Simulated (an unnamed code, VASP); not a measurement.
## Cross-check of CuRhO2 between VASP and the unnamed code

Wanted: the spread between two codes on one cell, functional and k mesh. The cell is taken from a series of runs on this material, whose earlier steps may have relaxed or scaled it; both programs get it as it stands.

Main program and level: unnamed code; plane waves, with VASP 6.6.1 beside it; single point at PBEsol.

## 1. The starting structure

It takes space group R-3m (No. 166, trigonal). Conventional cell: a = 3.075 Å, b = 3.075 Å, c = 17.165 Å, α = 90.00°, β = 90.00°, γ = 120.00°. Nearest to Rh lie 6 O at 2.02 Å. Nearest to Cu lie 2 O at 1.91 Å. Nearest to O lie 1 Cu at 1.91 Å and 3 Rh at 2.02 Å. Farther neighbours and most contacts between anions are not listed.

## 2. The unnamed code: single point, PBEsol

The unnamed code runs on its default PAW (the set named soft_2) files.

With cell and atoms fixed, the geometry can't cause a difference; cores, projectors, grids and the points listed under the comparison can.

File input.yaml:

```yaml
crystal:
  lattice:
    - [1.5375, 0.8876760389, 5.7216666667]
    - [-1.5375, 0.8876760389, 5.7216666667]
    - [0.0, -1.7753520778, 5.7216666667]
  atoms:
    - { symbol: Rh, position: [0.5, 0.5, 0.5] }
    - { symbol: Cu, position: [0.0, 0.0, 0.0] }
    - { symbol: O, position: [0.889, 0.889, 0.889] }
    - { symbol: O, position: [0.111, 0.111, 0.111] }
hamiltonian:
  xc: pbesol
  pseudopotentials: { kind: paw }
kpoints:
  mp_grid: { grid: [15, 15, 15] }
scf:
  occupations: { method: gaussian, width: 0.05 }
  n_extra_bands: 5
output:
  forces: true
  stress: true
  eigenvalues: true
```

Launch:

```
$ dft run input.yaml --threads 4 --pin off --max-ram 9216MiB --backend cpu --events-out ev --progress --plain --runs-dir out
```

Numbers of over 12 decimals in the logs are rounded to 6 here.

Output:

```text
basis.fft_grid_basis auto: the FFT boxes are laid along the combinations [[1, 0, -1], [0, 1, -1], [0, 0, 1]] of the cell's own vectors, 3.075, 3.075 and 5.991 Å long. The dense box has 24×24×45 points. Along the cell's own vectors, as sized, it would have 45×45×45, 3.52 times as many. Of the 12 symmetry operations that the crystal satisfies within crystal.symmetry.tolerance (time reversal apart; of a slab, those that [...]
scf.n_extra_bands = 5 over 24 filled bands (N_el = 48.0): the run solves 29 bands
Engine: dft, aarch64-unknown-linux-gnu
Pseudopotentials: kind: paw
Pseudopotential: Rh, paw, valence charge 17, recommended cutoff 420 eV (normal), Rh.paw
Pseudopotential: Cu, paw, valence charge 19, recommended cutoff 420 eV (normal), Cu.paw
Pseudopotential: O, paw, valence charge 6, recommended cutoff 420 eV (normal), O.paw
Functional definition: PBEsol
  exchange = pbesol_x
  correlation = pbesol_c
Crystal: 4 atoms, lattice volume = 46.854 Å³
Basis set: ecut = 420 eV, 919 PW (Γ), FFT grids on a1−a3, a2−a3, a3, exchange–correlation on 48×48×90 points (8 copies of the dense FFT grid, shifted against one another)
Bands: 29, of which v1, the nominal top of the filled ones, is band 24 counted from 1 (23 counted from 0)
Symmetry: 12 space group operations
Space group: R-3m (ITA 166), of the structure as read, at distance tolerance 3.6e-5 Å
k-points: 344 of 3375
Non-local potential: Rh, projectors of the file, l = 0: 3, l = 1: 2, l = 2: 2, l = 3: 1
Non-local potential: Cu, projectors of the file, l = 0: 3, l = 1: 2, l = 2: 3, l = 3: 1
Non-local potential: O, projectors of the file, l = 0: 2, l = 1: 2, l = 2: 1
PAW form: soft (Blöchl's): semilocal exchange-correlation on the pseudo side does not see the compensation charge
PAW frozen core: Rh, regenerated for the run's functional, and the local potential with it (the file was generated under x = pbe(κ = 0.804, μ = 0.219515), c = pbe(β = 0.066725))
PAW frozen core: Cu, regenerated for the run's functional, and the local potential with it (the file was generated under x = pbe(κ = 0.804, μ = 0.219515), c = pbe(β = 0.066725))
PAW frozen core: O, regenerated for the run's functional, and the local potential with it (the file was generated under x = pbe(κ = 0.804, μ = 0.219515), c = pbe(β = 0.066725))
PAW one-centre angular grid: Rh, 590 points (default); XC on 64 Gauss nodes
PAW one-centre angular grid: Cu, 590 points (default); XC on 64 Gauss nodes
PAW one-centre angular grid: O, 110 points (default); XC on 64 Gauss nodes
Initial density: superposition of atomic densities (neutral atoms: chi_scale 0, normalization atom), corrected by the library's trained network
Initial wavefunctions: pseudopotential atomic-orbital guess
Functional: x = pbesol(κ = 0.804, μ = 0.123457), c = pbesol(β = 0.046)
SCF iter   1: F=—  HF=-14046.620942 eV  |F-HF|=—  |Δ(HF+E_count)|=         —  Δρ=1.78e-2  dr2=1.05e-1  ethr=1.77e-3  ⟨swp⟩=6.0  Hψ=40155  notcnv=0
preconditioner: auto → none  [insulator: Δε(μ)=0.611 eV  Ē_g=9.963 eV  σ=0.050 eV  W_gap=1.00  n_scr=16 (ndim 8)  ℏωp=30.7 eV  f_vac=0.033  D(μ)=0.00/eV (n_scr^D=0)  ε∞_Penn≈10.5]
SCF iter   2: F=—  HF=-14046.605052 eV  |F-HF|=—  |Δ(HF+E_count)|=   1.59e-2  Δρ=1.10e-2  dr2=4.59e-2  ethr=2.18e-4  ⟨swp⟩=2.0  Hψ=19615  notcnv=0  defer=344
SCF iter   3: F=—  HF=-14046.594012 eV  |F-HF|=—  |Δ(HF+E_count)|=   1.10e-2  Δρ=3.98e-3  dr2=6.57e-3  ethr=9.55e-5  ⟨swp⟩=2.0  Hψ=16204  notcnv=0  defer=344
SCF iter   4: F=—  HF=-14046.593176 eV  |F-HF|=—  |Δ(HF+E_count)|=   8.36e-4  Δρ=1.79e-3  dr2=8.53e-4  ethr=1.37e-5  ⟨swp⟩=2.0  Hψ=12384  notcnv=0  defer=344
SCF iter   5: F=—  HF=-14046.593097 eV  |F-HF|=—  |Δ(HF+E_count)|=   7.91e-5  Δρ=9.88e-4  dr2=2.25e-4  ethr=1.78e-6  ⟨swp⟩=2.3  Hψ=16083  notcnv=0  defer=344
SCF iter   6: F=—  HF=-14046.593077 eV  |F-HF|=—  |Δ(HF+E_count)|=   2.05e-5  Δρ=4.05e-4  dr2=1.80e-5  ethr=4.69e-7  ⟨swp⟩=2.0  Hψ=13086  notcnv=0  defer=344
SCF iter   7: F=—  HF=-14046.593093 eV  |F-HF|=—  |Δ(HF+E_count)|=   1.60e-5  Δρ=8.11e-5  dr2=1.17e-6  ethr=3.75e-8  ⟨swp⟩=2.4  Hψ=15432  notcnv=0  defer=344
SCF iter   8: F=-14046.593093 eV  HF=-14046.593093 eV  |F-HF|=1.13e-8  |Δ(HF+E_count)|=   3.03e-7  Δρ=1.33e-5  dr2=3.50e-8  ethr=2.08e-10  ⟨swp⟩=7.0  Hψ=43331  notcnv=0
SCF 1 converged in 8 iterations: F = -14046.593093 eV  dr2 = 3.50e-8
  greatest PAW one-centre occupation: 1.000 electrons in one spin orbital (limit 2), on the Cu atom at site 1 (counted from 0), in its partial waves of l = 0
SCF converged after 8 iterations
Free energy (F): -14046.593093 eV
Harris-Foulkes:  -14046.593093 eV  (|F-HF|=1.13e-8)
Internal energy: -14046.593093 eV  (E = F + TS)
E sigma→0 (E₀):  -14046.593093 eV
Fermi energy:    12.737769 eV
--- Per-component energies (eV) ---
  E_band       = -650.604672
  E_kinetic    = 1219.912747
  E_local      = -7495.003541  (includes V_loc(G=0)·N_el)
  E_nonlocal   = 851.959269
  E_hartree    = 3073.723457
  E_xc         = -451.181678
  E_vxc        = -574.902199  (∫ρ·V_xc dr)
  E_paw        = -5459.204161  (= ΣΔE_a)
  E_vpaw       = -800.035804  (= ΣTr[D̂ρ^β])
  E_aug_tail   = 0.006286  (compensation charges beyond the density's cutoff)
  E_ewald      = -5787.358450
  E_core_change = 0.552978  (= ΣΔE_core)
  E_smearing   = -0.000000  (= −TS)
  E_closure    = 0.000000  (closes the sum)
  Σ components = -14046.593093   (vs F -14046.593093, Δ=0.00e0)
--- Forces (eV/Å), atoms counted from 1 ---
  atom   1  Rh    -0.00000000    -0.00000000     0.00000000
  atom   2  Cu    -0.00000000     0.00000000    -0.00000000
  atom   3  O      0.00000000    -0.00000000     1.31096747
  atom   4  O     -0.00000000     0.00000000    -1.31096747
  max |Σ_I F_I| component: 2.10e-30 eV/Å
--- Stress (GPa, compression-positive) ---
        1.785392       0.000000      -0.000000
       -0.000000       1.785392       0.000000
       -0.000000      -0.000000      -8.155113
  P = ⅓ Tr σ = -1.5281 GPa (-15.281 kbar)
--- Band table (eV; the first three rows and the last of 344) ---
  k-point 0: bands = [... 20 lower, 10.5195, 10.8002, 10.8002, 11.7733, 14.1403, 15.5948, 15.5948, 18.7870, ... 1 higher]
  k-point 1: bands = [... 20 lower, 10.5286, 10.8759, 10.9343, 11.7846, 14.1976, 15.4284, 15.5512, 18.9880, ... 1 higher]
  k-point 2: bands = [... 20 lower, 10.5556, 11.0520, 11.2562, 11.8200, 14.3180, 15.0710, 15.4367, 19.4681, ... 1 higher]
  k-point 343: bands = [... 20 lower, 10.6519, 11.1798, 11.2276, 12.4068, 14.7655, 15.3478, 15.5058, 17.4140, ... 1 higher]
```

Elapsed: 7 s, on 4 threads of Arm Neoverse V2, shared host; peak memory 0.62 GiB.

The run ends at a pressure of -1.53 GPa, with forces up to 1.3 eV/Å.

## 3. VASP: single point, PBEsol

The same cell, functional, mesh and smearing now go to VASP, with its own data sets and cutoff.

Lines of VASP's logs that name or quote its potential files are left out.

File INCAR:

```
SYSTEM = CuRhO2
PREC = Accurate
ENCUT = 520
EDIFF = 1E-06
NELM = 100
ISMEAR = 0
SIGMA = 0.05
LREAL = .FALSE.
ALGO = Normal
GGA = PS
NBANDS = 25
LASPH = .TRUE.
LORBIT = 11
LWAVE = .FALSE.
LCHARG = .FALSE.
KPAR = 2
ISIF = 2
```

File POSCAR:

```
CuRhO2
1.0
    1.5375000000      0.8876760389      5.7216666667
   -1.5375000000      0.8876760389      5.7216666667
    0.0000000000     -1.7753520778      5.7216666667
Rh Cu O
1 1 2
Direct
    0.5000000000      0.5000000000      0.5000000000
    0.0000000000      0.0000000000      0.0000000000
    0.8890000000      0.8890000000      0.8890000000
    0.1110000000      0.1110000000      0.1110000000
```

File KPOINTS:

```
Automatic mesh
0
Gamma
15 15 15
0 0 0
```

The projector-augmented-wave data sets are Rh_pv, Cu and O (PBE family, release 64).

Launch:

```
$ mpirun -np 2 vasp_std
```

Output:

```text
[banner, memory and clock lines left out]
running    2 mpi-ranks, on    1 nodes
 distrk:  each k-point on    1 cores,    2 groups
 distr:  one band on    1 cores,    1 groups

 POSCAR found type information on POSCAR RhCuO
 POSCAR found :  3 types and       4 ions
|                                                                             |
|               ----> ADVICE to this user running VASP <----                  |
|                                                                             |
|     You enforced a specific xc type in the INCAR file but a different       |
|     [... a line on the potential file left out ...]
|     I HOPE YOU KNOW WHAT YOU ARE DOING!                                     |
|                                                                             |

 LDA part: xc-table for (Slater+PW92), standard interpolation
 POSCAR, INCAR and KPOINTS ok, starting setup
 FFT: planning ... GRIDC
 FFT: planning ... GRID_SOFT
 FFT: planning ... GRID
 WAVECAR not read
 entering main loop
       N       E                     dE             d eps       ncg     rms          rms(c)
DAV:   1     0.390341650282E+03    0.39034E+03   -0.21638E+04 18321   0.204E+03
DAV:   2     0.320679909215E+01   -0.38713E+03   -0.37286E+03 18670   0.484E+02
DAV:   3    -0.284842129857E+02   -0.31691E+02   -0.30750E+02 20676   0.143E+02
DAV:   4    -0.294735072190E+02   -0.98929E+00   -0.98434E+00 20704   0.258E+01
DAV:   5    -0.295029967582E+02   -0.29490E-01   -0.29474E-01 22348   0.445E+00    0.282E+01
DAV:   6    -0.278803268754E+02    0.16227E+01   -0.40353E+01 23356   0.121E+02    0.137E+01
DAV:   7    -0.253723430292E+02    0.25080E+01   -0.10800E+01 21208   0.120E+02    0.972E+00
DAV:   8    -0.254796270529E+02   -0.10728E+00   -0.18712E+00 23752   0.193E+01    0.461E+00
DAV:   9    -0.254247652409E+02    0.54862E-01   -0.30371E-01 23635   0.991E+00    0.132E+00
DAV:  10    -0.254025687008E+02    0.22197E-01   -0.89015E-02 23366   0.779E+00    0.223E-01
DAV:  11    -0.254026414880E+02   -0.72787E-04   -0.10251E-02 25699   0.132E+00    0.159E-01
DAV:  12    -0.254023570517E+02    0.28444E-03   -0.81044E-04 24551   0.791E-01    0.447E-02
DAV:  13    -0.254023535548E+02    0.34969E-05   -0.14423E-04 27647   0.279E-01    0.211E-02
DAV:  14    -0.254023503644E+02    0.31904E-05   -0.23488E-05 20674   0.117E-01    0.459E-03
DAV:  15    -0.254023501460E+02    0.21837E-06   -0.16141E-06 12069   0.114E-02
   1 F= -.25402350E+02 E0= -.25402350E+02  d E =-.114145E-14
```

From OUTCAR (step 3):

```text
ion  position               nearest neighbor table
   1  0.500  0.500  0.500-   4 2.02   4 2.02   3 2.02   3 2.02   4 2.02   3 2.02
   2  0.000  0.000  0.000-   3 1.91   4 1.91
   3  0.889  0.889  0.889-   2 1.91   1 2.02   1 2.02   1 2.02
   4  0.111  0.111  0.111-   2 1.91   1 2.02   1 2.02   1 2.02

  LATTYP: Found a trigonal (rhomboedric) cell.
 ALAT       =     5.9907716068
 COS(alpha) =     0.8682669585

 Subroutine GETGRP returns: Found 12 space group operations
 (whereof 12 operations were pure point group operations)

The static configuration has the point symmetry D_3d.

 Found    344 irreducible k-points:

   k-points           NKPTS =    344   k-points in BZ     NKDIM =    344   number of bands    NBANDS=     25

   dimension x,y,z NGX =    48 NGY =   48 NGZ =   48
   dimension x,y,z NGXF=    96 NGYF=   96 NGZF=   96

   ENCUT  =  520.0 eV  38.22 Ry    6.18 a.u.  11.14 11.14 11.14*2*pi/ulx,y,z

   NELECT =      38.0000    total number of electrons

 k-points in reciprocal lattice and weights: Automatic mesh
   0.00000000  0.00000000  0.00000000       0.000
   0.06666667 -0.00000000  0.00000000       0.002
   0.13333333 -0.00000000  0.00000000       0.002
   0.20000000  0.00000000  0.00000000       0.002
   0.26666667 -0.00000000  0.00000000       0.002
   0.33333333 -0.00000000  0.00000000       0.002
   0.40000000 -0.00000000  0.00000000       0.002
   0.46666667 -0.00000000  0.00000000       0.002
   0.06666667  0.06666667  0.00000000       0.002
[...]
0.46666667  0.46666667  0.46666667       0.001
  -0.46666667  0.46666667  0.46666667       0.002

 average (electrostatic) potential at core
       1 -76.3626       2 -64.3471       3 -70.4028       4 -70.4028

 E-fermi :   6.2757

 k-point     1 :       0.0000    0.0000    0.0000
  band No.  band energies     occupation
    ...
     15       4.1130      2.00000
     16       4.1130      2.00000
     17       4.4042      2.00000
     18       4.4042      2.00000
     19       5.3923      2.00000
     20       7.7480      0.00000
     21       9.2025      0.00000
     22       9.2025      0.00000
     23      12.4100      0.00000
     24      14.2111      0.00000
    ...

 k-point     2 :       0.0667   -0.0000    0.0000
  band No.  band energies     occupation
    ...
     15       4.1118      2.00000
     16       4.1216      2.00000
     17       4.4838      2.00000
     18       4.5419      2.00000
     19       5.4038      2.00000
     20       7.8058      0.00000
     21       9.0361      0.00000
     22       9.1589      0.00000
     23      12.6107      0.00000
     24      14.3146      0.00000
    ...

 k-point     3 :       0.1333   -0.0000    0.0000
  band No.  band energies     occupation
    ...
     15       4.0918      2.00000
     16       4.1452      2.00000
     17       4.6635      2.00000
     18       4.8672      2.00000
     19       5.4397      2.00000
     20       7.9273      0.00000
     21       8.6776      0.00000
     22       9.0438      0.00000
     23      13.0912      0.00000
     24      14.6185      0.00000
    ...

  Total        0.5544008      0.5544008     -2.1735506      0.0000000      0.0000000      0.0000000
  in kB       18.9579326     18.9579326    -74.3253420      0.0000000      0.0000000      0.0000000
  external PRESSURE =     -12.1364923 kB  Pullay stress =       0.0000000 kB

  energy-cutoff  :      520.00
  volume of cell :       46.85
      direct lattice vectors                 reciprocal lattice vectors
     1.537500000  0.887676039  5.721666667     0.325203252  0.187756185  0.058258083
    -1.537500000  0.887676039  5.721666667    -0.325203252  0.187756185  0.058258083
     0.000000000 -1.775352078  5.721666667     0.000000000 -0.375512370  0.058258083

 POSITION                                       TOTAL-FORCE (eV/Angst)
 -----------------------------------------------------------------------------------
      0.00000      0.00000      8.58250         0.000000      0.000000      0.000000
      0.00000      0.00000      0.00000        -0.000000     -0.000000      0.000000
      0.00000      0.00000     15.25969        -0.000000      0.000000      1.260782
      0.00000      0.00000      1.90532        -0.000000     -0.000000     -1.260782
 -----------------------------------------------------------------------------------
    total drift:                               -0.000000      0.000000     -0.000000

  FREE ENERGIE OF THE ION-ELECTRON SYSTEM (eV)
  ---------------------------------------------------
  free  energy   TOTEN  =       -25.4023501460 eV

  energy  without entropy=      -25.4023501460  energy(sigma->0) =      -25.40235015

 total charge
# of ion       s       p       d       tot
------------------------------------------
    1        0.350   6.337   7.085  13.772
    2        0.412   0.266   9.199   9.877
    3        1.547   3.424   0.000   4.971
    4        1.547   3.424   0.000   4.971
--------------------------------------------------
tot          3.857  13.450  16.284  33.591

[... 3 further parts left out ...]
```

This run has no spin polarisation, although Rh and Cu can carry a moment.

## 4. Side by side

Known differences besides the PAW data sets themselves: the data sets hold 48 valence electrons in the unnamed code (default PAW (the set named soft_2) files) and 38 in VASP; the cutoff is 420 eV in the unnamed code and 520 eV in VASP; the unnamed code makes its cores anew for this functional, VASP keeps those of its PBE data sets. Total energies have different zeros and are not compared.

Both answers:

```
              quantity  unnamed  VASP  difference
        pressure (GPa)   -1.53  -1.21       -0.31
gap on the k mesh (eV)   0.654  0.648      +0.006
```

Forces (eV/Å; atoms numbered as in POSCAR):

| atom | unnamed code x, y, z | VASP x, y, z |
| --- | --- | --- |
| Rh1 | 0.000, 0.000, 0.000 | 0.000, 0.000, 0.000 |
| Cu2 | 0.000, 0.000, 0.000 | 0.000, 0.000, 0.000 |
| O3 | 0.000, 0.000, 1.311 | 0.000, 0.000, 1.261 |
| O4 | 0.000, 0.000, -1.311 | 0.000, 0.000, -1.261 |

The forces differ by 20 meV/Å r.m.s., which is 4.0 % of the r.m.s. force of 0.51 eV/Å (both taken over all components). The unnamed code's pressure holds a Pulay correction of 0.64 GPa; VASP's holds none.

## 5. Looking for the cause

The difference is large enough to ask for its cause, so further runs change the set-up of one program at a time, as the table lists.

| run | r.m.s. force difference (% of the r.m.s. force) |
| --- | --- |
| as above | 4.0 |
| VASP with the data sets Rh_sv_GW, Cu_sv_GW and O_GW and a cutoff of 750 eV | 0.41 |
| VASP with the data sets Rh_pv, Cu and O_h and a cutoff of 1230 eV | 4.7 |

## 6. Outcome

| Item | Value |
| --- | --- |
| r.m.s. force difference (single point, PBEsol) | 4.0 % of the r.m.s. force |

The r.m.s. force difference is 4.0 % of the r.m.s. force (single point, PBEsol), beyond the 3 % picked in this series as the mark of a large difference. For single point, PBEsol: with VASP with the data sets Rh_sv_GW, Cu_sv_GW and O_GW and a cutoff of 750 eV the r.m.s. force difference shrinks in size, from 4.0 to 0.41 % of the r.m.s. force. How closely two codes agree says nothing of how well the functional describes the real material.

[Lines on the potential files, build, host, timing and source positions are cut from VASP's logs without a mark.]

[Logs are printed without paths, hosts, clocks, repeated set-up lines and the standing remarks that a program may print on its own settings, such as how far it seeks lower states.]

[Hosts, paths, dates, database ids (printed as entryN), source tags and the programs' standing remarks are cut or masked in the printed files.]
